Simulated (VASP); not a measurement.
# Li3YBi2 (P-3m1) in VASP: single point with PBEsol

Aim: the single point of Li3YBi2 with PBEsol.

All numbers are computed with VASP 6.6.1; they aren't measurements. Logs are shortened: lines on timing, memory, paths and dates and some standing lists are left out, and cuts for length are marked.

### Step 1. The cell of the first run

The structure is trigonal, space group P-3m1 (No. 164). Conventional cell: a = 4.638 Å, b = 4.638 Å, c = 7.324 Å, α = 90.00°, β = 90.00°, γ = 120.00°. Li (site symmetry 3m) has 4 Bi at 2.78 to 2.94 Å and 6 Li at 2.89 to 3.46 Å and 3 Y at 3.71 Å within 3.8 Å. Within 3.8 Å of Li (site symmetry -3m) lie 6 Li at 2.89 Å and 6 Bi at 3.25 Å and 2 Y at 3.66 Å. Y (site symmetry -3m) has 6 Bi at 3.23 Å and 8 Li at 3.66 to 3.71 Å within 4.3 Å. Bi (site symmetry 3m) has 7 Li at 2.78 to 3.25 Å and 3 Y at 3.23 Å within 3.7 Å.

### Step 2. Single point, PBEsol

Contents of INCAR:

```
PREC = Accurate
ENCUT = 1000
EDIFF = 1E-6
ISMEAR = 0
SIGMA = 0.05
LREAL = False
LASPH = True
NELM = 300
ALGO = All
ISIF = 2
LWAVE = False
LCHARG = False
GGA = PS
NBANDS = 34
GGA_COMPAT = False
ISEARCH = 1
KPAR = 4
```

Contents of KPOINTS:

```
Automatic mesh
0
Gamma
  9 9 6
```

Contents of POSCAR:

```
Li3YBi2
1.0
    4.6380043943      0.0000000000      0.0000000000
   -2.3190021971      4.0166296283      0.0000000000
    0.0000000000      0.0000000000      7.3243246276
Li Y Bi
3 1 2
Direct
    0.6666666700      0.3333333300      0.3509370700
    0.3333333300      0.6666666700      0.6490629300
    0.0000000000      0.0000000000      0.5000000000
    0.0000000000      0.0000000000      0.0000000000
    0.6666666700      0.3333333300      0.7525866000
    0.3333333300      0.6666666700      0.2474134000
```

Potentials or basis: VASP PAW PBE potentials, release 64 (Li_sv, Y_sv, Bi_d).

Started as:

```sh
$ cat potpaw_PBE.64/Li_sv/POTCAR potpaw_PBE.64/Y_sv/POTCAR potpaw_PBE.64/Bi_d/POTCAR > POTCAR
$ mpirun -np 4 vasp_std > vasp.out
```

OUTCAR:

```text
PREC = Accurate
   ENCUT = 1000
   EDIFF = 1E-6
   ISMEAR = 0
   LREAL = False
   LASPH = True
   NELM = 300
   ISIF = 2
   GGA = PS

 ion  position               nearest neighbor table
   1  0.667  0.333  0.351-   6 2.78   6 2.78   6 2.78   5 2.94
   2  0.333  0.667  0.649-   5 2.78   5 2.78   5 2.78   6 2.94
   3  0.000  0.000  0.500-   5 3.25   6 3.25   6 3.25   5 3.25   5 3.25   6 3.25
   4  0.000  0.000  0.000-   5 3.23   6 3.23   6 3.23   5 3.23   5 3.23   6 3.23
   5  0.667  0.333  0.753-   2 2.78   2 2.78   2 2.78   1 2.94   4 3.23   4 3.23   4 3.23   3 3.25
                             3 3.25   3 3.25
   6  0.333  0.667  0.247-   1 2.78   1 2.78   1 2.78   2 2.94   4 3.23   4 3.23   4 3.23   3 3.25
                             3 3.25   3 3.25

  LATTYP: Found a hexagonal cell.
 ALAT       =     4.6380043943
 C/A-ratio  =     1.5791974317

  Lattice vectors:

 A1 = (   4.6380043943,   0.0000000000,   0.0000000000)
 A2 = (  -2.3190021971,   4.0166296283,   0.0000000000)
 A3 = (   0.0000000000,   0.0000000000,   7.3243246276)

Analysis of symmetry for initial positions (statically):
=====================================================================
 Subroutine PRICEL returns:
 Original cell was already a primitive cell.

 Routine SETGRP: Setting up the symmetry group for a
 hexagonal supercell.

 Subroutine GETGRP returns: Found 12 space group operations
 (whereof 12 operations were pure point group operations)
 out of a pool of 24 trial point group operations.

The static configuration has the point symmetry D_3d.

Analysis of symmetry for dynamics (positions and initial velocities):
=====================================================================
 Subroutine PRICEL returns:
 Original cell was already a primitive cell.

 Routine SETGRP: Setting up the symmetry group for a
 hexagonal supercell.

 Subroutine GETGRP returns: Found 12 space group operations
 (whereof 12 operations were pure point group operations)
 out of a pool of 24 trial point group operations.

The dynamic configuration has the point symmetry D_3d.

 Subroutine INISYM returns: Found 12 space group operations
 (whereof 12 operations are pure point group operations),
 and found     1 'primitive' translations

----------------------------------------------------------------------------------------

                                     Primitive cell

  volume of cell :     136.4459

  direct lattice vectors                    reciprocal lattice vectors
     4.638004394  0.000000000  0.000000000     0.215609973  0.124482476  0.000000000
    -2.319002197  4.016629628  0.000000000     0.000000000  0.248964951  0.000000000
     0.000000000  0.000000000  7.324324628     0.000000000  0.000000000  0.136531360

  length of vectors
     4.638004394  4.638004394  7.324324628     0.248964951  0.248964951  0.136531360

  position of ions in fractional coordinates (direct lattice)
     0.666666670  0.333333330  0.350937070
     0.333333330  0.666666670  0.649062930
     0.000000000  0.000000000  0.500000000
     0.000000000  0.000000000  0.000000000
     0.666666670  0.333333330  0.752586600
     0.333333330  0.666666670  0.247413400

  ion indices of the primitive-cell ions
   primitive index   ion index
                 1           1
                 2           2
                 3           3
                 4           4
                 5           5
                 6           6

----------------------------------------------------------------------------------------

 KPOINTS: Automatic mesh

Automatic generation of k-mesh.
 Grid dimensions read from file:
 generate k-points for:    9    9    6

 Generating k-lattice:

  Cartesian coordinates                     Fractional coordinates (reciprocal lattice)
     0.023956664  0.013831386  0.000000000     0.111111111  0.000000000  0.000000000
     0.000000000  0.027662772  0.000000000     0.000000000  0.111111111  0.000000000
     0.000000000  0.000000000  0.022755227     0.000000000  0.000000000  0.166666667

  Length of vectors
     0.027662772  0.027662772  0.022755227

  Shift w.r.t. Gamma in fractional coordinates (k-lattice)
     0.000000000  0.000000000  0.000000000

 Subroutine IBZKPT returns following result:
 ===========================================

 Found     62 irreducible k-points:

 Following reciprocal coordinates:
            Coordinates               Weight
  0.000000  0.000000  0.000000      1.000000
  0.111111 -0.000000  0.000000      6.000000
  0.222222  0.000000  0.000000      6.000000
  0.333333  0.000000  0.000000      6.000000
  0.444444  0.000000  0.000000      6.000000
  0.111111  0.111111  0.000000      6.000000
[... 16 lines left out ...]
  0.222222  0.111111  0.166667     12.000000
 -0.111111  0.333333  0.166667     12.000000
 [... further k-points ...]
   k-points           NKPTS =     62   k-points in BZ     NKDIM =     62   number of bands    NBANDS=     34
   number of dos      NEDOS =    301   number of ions     NIONS =      6
   total plane-waves  NPLWV = 184320
   dimension x,y,z NGX =    48 NGY =   48 NGZ =   80
   dimension x,y,z NGXF=    96 NGYF=   96 NGZF=  160
   ions per type =               3   1   2
   NGX,Y,Z   is equivalent  to a cutoff of  17.21, 17.21, 18.16 a.u.
   NGXF,Y,Z  is equivalent  to a cutoff of  34.41, 34.41, 36.32 a.u.
 SYSTEM =  unknown system
   PREC   = accura    normal or accurate (medium, high low for compatibility)
   ISTART =      0    job   : 0-new  1-cont  2-samecut
   ICHARG =      2    charge: 1-file 2-atom 10-const
   ISPIN  =      1    spin polarized calculation?
   LNONCOLLINEAR =      F non collinear calculations
   LSORBIT =      F    spin-orbit coupling
   LASPH  =      T    aspherical Exc in radial PAW
   ENCUT  = 1000.0 eV  73.50 Ry    8.57 a.u.  11.96 11.96 18.89*2*pi/ulx,y,z
   NELM   =    300;   NELMIN=  2; NELMDL= -5     # of ELM steps
   EDIFF  = 0.1E-05   stopping-criterion for ELM
   LREAL  =      F    real-space projection
   EDIFFG = 0.1E-04   stopping-criterion for IOM
   NSW    =      0    number of steps for IOM
   IBRION =     -1    ionic relax: 0-MD 1-quasi-New 2-CG
   NFREE  =      0    steps in history (QN), initial steepest desc. (CG)
   ISIF   =      2    stress and relaxation
   ISYM   =      2    0-nonsym 1-usesym 2-fastsym
   POTIM  = 0.5000    time-step for ionic-motion
   TEBEG  =    0.0;   TEEND  =   0.0 temperature during run
   PSTRESS=    0.0 pullay stress
   NELECT =      50.0000    total number of electrons
   NUPDOWN=      -1.0000    fix difference up-down
   EMIN   =  10.00;   EMAX   =-10.00  energy-range for DOS
   EFERMI =   0.00;   METHOD = LEGACY
   ISMEAR =     0;   SIGMA  =   0.05  broadening in eV -4-tet -1-fermi 0-gaus
   EFERMI_NEDOS =   21; number of points for ismear=-14 and -15
   IALGO  =     58    algorithm
   IMIX   =      4    mixing-type and parameters
     AMIX     =   0.40;   BMIX     =  1.00
     AMIX_MAG =   1.60;   BMIX_MAG =  1.00
  volume/ion in A,a.u.               =      22.74       153.46
  Fermi-wavevector in a.u.,A,eV,Ry     =   1.171506  2.213826 18.673006  1.372427
  Thomas-Fermi vector in A             =   2.307949
   LORBIT       =      0    0 simple, 1 ext, 2 COOP (PROOUT), +10 PAW based schemes
   GGA     = PS    functional components
   LHFCALC =     F    Hartree Fock is set to
   AEXX    =    0.0000 exact exchange contribution
   IVDW    =     0    specifies the selected vdW correction
   LEPSILON=     F    determine dielectric tensor
   LRPA    =     F    only Hartree local field effects (RPA)
 non-spin polarized calculation
 Gauss-broadening in eV      SIGMA  =   0.05
  energy-cutoff  :     1000.00
  volume of cell :      136.45
 maximum number of plane-waves:      9843
   NGX = 23   NGY = 23   NGZ = 37

 number of electron      49.9999998 magnetization

 Free energy of the ion-electron system (eV)
  ---------------------------------------------------
  ext. energy  EPLUGINS =         0.00000000
  ---------------------------------------------------
  free energy    TOTEN  =       -25.61790829 eV

  energy without entropy =      -25.61725103  energy(sigma->0) =      -25.61757966

 E-fermi :   5.0195     XC(G=0):  -9.3782

 val. band max:        4.9868635223   @ k =   0.4444   0.0000   0.5000
 cond. band min:       5.0438640097   @ k =   0.0000   0.4444   0.3333
 fundamental gap:      0.0570004874
 Fermi energy:         5.0194905415

 k-point     1 :       0.0000    0.0000    0.0000
  band No.  band energies     occupation
      1     -41.4930      2.00000
      2     -40.8954      2.00000
      3     -40.8931      2.00000
      4     -38.6085      2.00000
      5     -18.6096      2.00000
      6     -18.6096      2.00000
[... 26 lines left out ...]
     33       7.7917      0.00000
     34       8.1203      0.00000

 k-point     2 :       0.1111   -0.0000    0.0000
  band No.  band energies     occupation
      1     -41.4930      2.00000
      2     -40.8953      2.00000
      3     -40.8931      2.00000
      4     -38.6084      2.00000
      5     -18.6116      2.00000
      6     -18.6104      2.00000
[... 26 lines left out ...]
     33       8.4411      0.00000
     34       8.5143      0.00000

 k-point     3 :       0.2222    0.0000    0.0000
  band No.  band energies     occupation
      1     -41.4929      2.00000
      2     -40.8952      2.00000
      3     -40.8933      2.00000
      4     -38.6080      2.00000
      5     -18.6170      2.00000
      6     -18.6126      2.00000
[... 26 lines left out ...]
     33       9.4430      0.00000
     34       9.7148      0.00000

 k-point     4 :       0.3333    0.0000    0.0000
  band No.  band energies     occupation
      1     -41.4928      2.00000
      2     -40.8950      2.00000
      3     -40.8936      2.00000
      4     -38.6076      2.00000
      5     -18.6231      2.00000
      6     -18.6151      2.00000
[... 26 lines left out ...]
     33       9.1537      0.00000
     34       9.3011      0.00000

 k-point     5 :       0.4444    0.0000    0.0000
  band No.  band energies     occupation
      1     -41.4927      2.00000
      2     -40.8948      2.00000
      3     -40.8938      2.00000
      4     -38.6073      2.00000
      5     -18.6270      2.00000
      6     -18.6168      2.00000
[... 621 lines left out ...]
 k-point    22 :       0.1111    0.1111    0.1667
  band No.  band energies     occupation
      1     -41.4929      2.00000
      2     -40.8952      2.00000
      3     -40.8933      2.00000
      4     -38.6081      2.00000
      5     -18.6146      2.00000
      6     -18.6133      2.00000
[... 26 lines left out ...]
     33       9.2148      0.00000
     34       9.5476      0.00000

 k-point    23 :       0.2222    0.1111    0.1667
  band No.  band energies     occupation
      1     -41.4928      2.00000
      2     -40.8951      2.00000
      3     -40.8935      2.00000
      4     -38.6077      2.00000
      5     -18.6200      2.00000
      6     -18.6162      2.00000
[... 26 lines left out ...]
     33       9.0541      0.00000
     34       9.8053      0.00000

 k-point    24 :      -0.1111    0.3333    0.1667
  band No.  band energies     occupation
      1     -41.4928      2.00000
      2     -40.8951      2.00000
      3     -40.8935      2.00000
      4     -38.6077      2.00000
      5     -18.6200      2.00000
      6     -18.6161      2.00000
[... 26 lines left out ...]
     33       9.2915      0.00000
     34      10.0909      0.00000

 [... further k-points ...]

------------------------ aborting loop because EDIFF is reached ----------------------------------------

  FORCE on cell =-STRESS in cart. coord.  units (eV):
  Direction    XX          YY          ZZ          XY          YZ          ZX
  --------------------------------------------------------------------------------------
  -------------------------------------------------------------------------------------
  Total       -1.1399822     -1.1399822     -1.4772999     -0.0000000     -0.0000000      0.0000000
  in kB      -13.3859173    -13.3859173    -17.3467737     -0.0000000     -0.0000000      0.0000000
  external PRESSURE =     -14.7062028 kB  Pullay stress =       0.0000000 kB

 VOLUME and BASIS-vectors are now :
 -----------------------------------------------------------------------------
  energy-cutoff  :     1000.00
  volume of cell :      136.45
      direct lattice vectors                 reciprocal lattice vectors
     4.638004394  0.000000000  0.000000000     0.215609973  0.124482476  0.000000000
    -2.319002197  4.016629628  0.000000000     0.000000000  0.248964951  0.000000000
     0.000000000  0.000000000  7.324324628     0.000000000  0.000000000  0.136531360

 POSITION                                       TOTAL-FORCE (eV/Angst)
 -----------------------------------------------------------------------------------
      2.31900      1.33888      2.57038         0.000000     -0.000000     -0.037079
     -0.00000      2.67775      4.75395        -0.000000      0.000000      0.037079
      0.00000      0.00000      3.66216         0.000000      0.000000      0.000000
      0.00000      0.00000      0.00000         0.000000      0.000000      0.000000
      2.31900      1.33888      5.51219         0.000000     -0.000000      0.105597
     -0.00000      2.67775      1.81214        -0.000000      0.000000     -0.105597
 -----------------------------------------------------------------------------------
    total drift:                                0.000000     -0.000000      0.000000

  FREE ENERGIE OF THE ION-ELECTRON SYSTEM (eV)
  ---------------------------------------------------
  free  energy   TOTEN  =       -25.6179082866 eV

  energy  without entropy=      -25.6172515426  energy(sigma->0) =      -25.61757991
```

It took 3.6 min on 4 MPI ranks of Intel Xeon 6975P-C (Granite Rapids), shared host; peak memory 1.6 GiB.

Results:

- Free energy: -25.6179 eV
- Pressure: -1.5 GPa
- Largest force: 0.106 eV/Å
- Band gap on the k mesh: zero (bands 25 and 26 overlap by 0.27 eV)

Forces on the atoms (eV/Å):
```
Li   0.000  0.000 -0.037
Li   0.000  0.000  0.037
Li   0.000  0.000  0.000
Y    0.000  0.000  0.000
Bi   0.000  0.000  0.106
Bi   0.000  0.000 -0.106
```

Levels at points of the mesh, in eV from the Fermi level:
```
           k point  band 22  band 23  band 24  band 25  band 26  band 27  band 28  band 29
(0.00, 0.00, 0.00)    -1.81    -0.13    -0.13     0.24     0.81     1.01     1.01     1.40
(0.00, 0.00, 0.50)    -1.62    -1.62    -0.58    -0.58     0.68     0.82     0.82     2.10
```

Caveat: the PAW data sets were made with another functional, which shifts forces and pressure a little; spin-orbit coupling is left out, which moves the levels of the heavy elements.

The gap in the log of VASP goes by the Fermi energy; the results here count the filled bands.